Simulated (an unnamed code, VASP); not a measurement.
# Te (Tellurium): VASP beside the unnamed code

Wanted: the spread between two codes on one cell, functional and k mesh.

Main program and level: unnamed code; plane waves, with VASP 6.6.1 beside it; band structure at r2SCANh.

The database entry behind the starting cell differs from later determinations by our own check (inner coordinate of an old entry), so it need not match the best structure at ambient conditions.

**1. Starting point**

It takes space group P3_121 (No. 152, trigonal). Conventional cell: a = 4.454 Å, b = 4.454 Å, c = 5.924 Å, α = 90.00°, β = 90.00°, γ = 120.00°. Te has 2 Te at 2.86 Å nearest.

As a file:

```
Te
1.0
     4.45400    0.00000    0.00000
    -2.22700    3.85728    0.00000
     0.00000    0.00000    5.92400
Te
3
Direct
  0.26900 0.00000 0.33333
  0.00000 0.26900 0.66667
  0.73100 0.73100 0.00000
```

**2. VASP: band structure, r2SCANh**

Levels along a path test the potential and the projectors away from the mesh points.

Lines of VASP's logs that name or quote its potential files are left out.

Input file INCAR:

```
SYSTEM = Te
PREC = Accurate
ENCUT = 400
EDIFF = 1E-06
NELM = 100
ISMEAR = 0
SIGMA = 0.02
LREAL = .FALSE.
ALGO = Normal
LHFCALC = .TRUE.
AEXX = 0.1
METAGGA = R2SCAN
LASPH = .TRUE.
NBANDS = 15
PRECFOCK = Fast
HFRCUT = -1
LORBIT = 11
LWAVE = .FALSE.
LCHARG = .FALSE.
KPAR = 4
```

Input file POSCAR:

```
Te
1.0
    4.4540000000      0.0000000000      0.0000000000
   -2.2270000000      3.8572771485      0.0000000000
    0.0000000000      0.0000000000      5.9240000000
Te
3
Direct
    0.2690000000      0.0000000000      0.3333333333
    0.0000000000      0.2690000000      0.6666666667
    0.7310000000      0.7310000000      0.0000000000
```

Input file KPOINTS:

```
Automatic mesh
0
Gamma
4 4 3
0 0 0
```

Input file KPOINTS_OPT:

```
Line mode
6
Line-mode
Reciprocal
  0.00000000   0.00000000   0.00000000 GAMMA
  0.50000000   0.00000000   0.00000000 M

  0.50000000   0.00000000   0.00000000 M
  0.33333333   0.33333333   0.00000000 K

  0.33333333   0.33333333   0.00000000 K
  0.00000000   0.00000000   0.00000000 GAMMA

  0.00000000   0.00000000   0.00000000 GAMMA
  0.00000000   0.00000000   0.50000000 A

  0.00000000   0.00000000   0.50000000 A
  0.50000000   0.00000000   0.50000000 L

  0.50000000   0.00000000   0.50000000 L
  0.33333333   0.33333333   0.50000000 H

  0.33333333   0.33333333   0.50000000 H
  0.00000000   0.00000000   0.50000000 A

  0.50000000   0.00000000   0.50000000 L
  0.50000000   0.00000000   0.00000000 M

  0.33333333   0.33333333   0.00000000 K
  0.33333333   0.33333333   0.50000000 H
```

Potentials, in the order of the species: Te (PBE family, release 64).

On the command line:

```console
mpirun -np 4 vasp_std
```

Numbers of over 12 decimals in the logs are rounded to 6 here.

The program printed:

```text
[banner, memory and clock lines left out]
running    4 mpi-ranks, on    1 nodes
 distrk:  each k-point on    1 cores,    4 groups
 distr:  one band on    1 cores,    1 groups

 POSCAR found type information on POSCAR Te
 POSCAR found :  1 types and       3 ions
|                                                                             |
|               ----> ADVICE to this user running VASP <----                  |
|                                                                             |
|     You enforced a specific xc type in the INCAR file but a different       |
|     [... a line on the potential file left out ...]
|     I HOPE YOU KNOW WHAT YOU ARE DOING!                                     |
|                                                                             |

 LDA part: xc-table for (None), standard interpolation
 found WAVECAR, reading the header
 POSCAR, INCAR and KPOINTS ok, starting setup
 FFT: planning ... GRIDC
 FFT: planning ... GRID_SOFT
 FFT: planning ... GRID
 HFRCUT set to (new)   10.526070
 reading WAVECAR
 the WAVECAR file was read successfully
 initial charge from wavefunction
 entering main loop
       N       E                     dE             d eps       ncg     rms          rms(c)
DAV:   1    -0.711193495022E+02   -0.71119E+02   -0.73862E-01   270   0.629E+00    0.545E+00
DAV:   2    -0.711277974537E+02   -0.84480E-02   -0.33483E-02   333   0.125E+00    0.317E+00
DAV:   3    -0.711282210417E+02   -0.42359E-03   -0.18187E-03   426   0.296E-01    0.199E+00
DAV:   4    -0.711283953236E+02   -0.17428E-03   -0.32967E-04   347   0.121E-01    0.123E+00
DAV:   5    -0.711284870525E+02   -0.91729E-04   -0.89650E-05   361   0.661E-02    0.761E-01
DAV:   6    -0.711285291356E+02   -0.42083E-04   -0.25611E-05   319   0.369E-02    0.473E-01
DAV:   7    -0.711285485460E+02   -0.19410E-04   -0.93818E-06   347   0.233E-02    0.295E-01
DAV:   8    -0.711285577742E+02   -0.92282E-05   -0.36200E-06   319   0.148E-02    0.184E-01
DAV:   9    -0.711285622940E+02   -0.45198E-05   -0.13078E-06   226   0.947E-03    0.114E-01
DAV:  10    -0.711285645868E+02   -0.22929E-05   -0.79095E-07   156   0.813E-03    0.718E-02
DAV:  11    -0.711285658165E+02   -0.12296E-05   -0.31117E-07   156   0.527E-03    0.457E-02
DAV:  12    -0.711285664896E+02   -0.67310E-06   -0.12861E-07   156   0.346E-03
   1 F= -.71128566E+02 E0= -.71128566E+02  d E =-.164851E-20
 Start KPOINTS_OPT (optional k-point list driver)
k-point batch [1-9\54]
       N       E                     dE             ncg
DAV:   1     0.648516755476E+03   -0.21524E+04      270
DAV:   2    -0.188899248885E+02   -0.66741E+03      361
DAV:   3    -0.737865457656E+02   -0.54897E+02      326
DAV:   4    -0.749236310246E+02   -0.11371E+01      447
DAV:   5    -0.749301217044E+02   -0.64907E-02      382
DAV:   6    -0.749302028249E+02   -0.81121E-04      433
DAV:   7    -0.749302035518E+02   -0.72696E-06      312
[...]
k-point batch [46-54\54]
       N       E                     dE             ncg
DAV:   1     0.565900072837E+03   -0.36099E+04      270
DAV:   2    -0.647292481022E+02   -0.63063E+03      347
DAV:   3    -0.112867756140E+03   -0.48139E+02      333
DAV:   4    -0.113940071051E+03   -0.10723E+01      412
DAV:   5    -0.113946015626E+03   -0.59446E-02      368
DAV:   6    -0.113946086691E+03   -0.71065E-04      433
DAV:   7    -0.113946087281E+03   -0.58970E-06      268
```

Parts of OUTCAR (step 2):

```text
ion  position               nearest neighbor table
   1  0.269  0.000  0.333-   3 2.86   2 2.86   3 3.47   3 3.47   2 3.47   2 3.47
   2  0.000  0.269  0.667-   3 2.86   1 2.86   3 3.47   3 3.47   1 3.47   1 3.47
   3  0.731  0.731  0.000-   1 2.86   2 2.86   1 3.47   2 3.47   2 3.47   1 3.47

  LATTYP: Found a hexagonal cell.
 ALAT       =     4.4540000000
 C/A-ratio  =     1.3300404131

 Subroutine GETGRP returns: Found  6 space group operations
 (whereof  2 operations were pure point group operations)

The static configuration has the point symmetry C_2 .
 The point group associated with its full space group is D_3 .

 Found      9 irreducible k-points:

   k-points           NKPTS =      9   k-points in BZ     NKDIM =     48   number of bands    NBANDS=     15

   dimension x,y,z NGX =    30 NGY =   30 NGZ =   40
   dimension x,y,z NGXF=    60 NGYF=   60 NGZF=   80

   ENCUT  =  400.0 eV  29.40 Ry    5.42 a.u.   7.26  7.26  9.66*2*pi/ulx,y,z

   NELECT =      18.0000    total number of electrons

 k-points in reciprocal lattice and weights: Automatic mesh
   0.00000000  0.00000000  0.00000000       0.021
   0.25000000  0.00000000  0.00000000       0.125
   0.50000000  0.00000000  0.00000000       0.062
   0.25000000  0.25000000  0.00000000       0.125
   0.00000000  0.00000000  0.33333333       0.042
   0.25000000  0.00000000  0.33333333       0.125
   0.00000000  0.25000000  0.33333333       0.125
   0.50000000  0.00000000  0.33333333       0.125
   0.25000000  0.25000000  0.33333333       0.250

  exchange ACFDT corr.  =         0.00000000  see jH, gK, PRB 81, 115126

 average (electrostatic) potential at core
       1 -91.8124       2 -91.8124       3 -91.8124

 E-fermi :   5.4247

 k-point     1 :       0.0000    0.0000    0.0000
  band No.  band energies     occupation
    ...
      5       2.6334      2.00000
      6       2.6334      2.00000
      7       3.7267      2.00000
      8       3.7267      2.00000
      9       4.5749      2.00000
     10       7.1155      0.00000
     11       7.1155      0.00000
     12       7.7982      0.00000
     13      11.3879      0.00000
     14      11.3879      0.00000
    ...

 k-point     2 :       0.2500    0.0000    0.0000
  band No.  band energies     occupation
    ...
      5       1.3711      2.00000
      6       1.8516      2.00000
      7       3.9398      2.00000
      8       4.5052      2.00000
      9       4.6418      2.00000
     10       6.9603      0.00000
     11       7.2019      0.00000
     12       8.0523      0.00000
     13      10.1572      0.00000
     14      11.7699      0.00000
    ...

 k-point     3 :       0.5000    0.0000    0.0000
  band No.  band energies     occupation
    ...
      5       0.7783      2.00000
      6       1.6317      2.00000
      7       1.7420      2.00000
      8       4.4593      2.00000
      9       4.6697      2.00000
     10       6.9688      0.00000
     11       7.0419      0.00000
     12       9.2567      0.00000
     13      10.0874      0.00000
     14      13.9646      0.00000
    ...

  energy-cutoff  :      400.00
  volume of cell :      101.78
      direct lattice vectors                 reciprocal lattice vectors
     4.454000000  0.000000000  0.000000000     0.224517288  0.129625117  0.000000000
    -2.227000000  3.857277149  0.000000000     0.000000000  0.259250233  0.000000000
     0.000000000  0.000000000  5.924000000     0.000000000  0.000000000  0.168804862

 POSITION                                       TOTAL-FORCE (eV/Angst)
 -----------------------------------------------------------------------------------
      1.19813      0.00000      1.97467        -0.273293     -0.000000     -0.000000
     -0.59906      1.03761      3.94933         0.136647     -0.236679      0.000000
      1.62794      2.81967      0.00000         0.136647      0.236679      0.000000
 -----------------------------------------------------------------------------------
    total drift:                                0.000000      0.000001      0.000000

  FREE ENERGIE OF THE ION-ELECTRON SYSTEM (eV)
  ---------------------------------------------------
  free  energy   TOTEN  =       -71.1285664896 eV

  energy  without entropy=      -71.1285664896  energy(sigma->0) =      -71.12856649

 total charge
# of ion       s       p       d       tot
------------------------------------------
    1        1.423   1.877   0.044   3.344
    2        1.423   1.877   0.044   3.344
    3        1.423   1.877   0.044   3.344
--------------------------------------------------
tot          4.269   5.631   0.132  10.032

[... 3 further parts left out ...]
```

The k-mesh is coarse for unscreened exact exchange, which converges slowly with it.

(Part 1 of 2 ends here.)

[Lines on the potential files, build, host, timing and source positions are cut from VASP's logs without a mark.]

[Logs are printed without paths, hosts, clocks, repeated set-up lines and the standing remarks that a program may print on its own settings, such as how far it seeks lower states.]

[Hosts, paths, dates, database ids (printed as entryN), source tags and the programs' standing remarks are cut or masked in the printed files.]
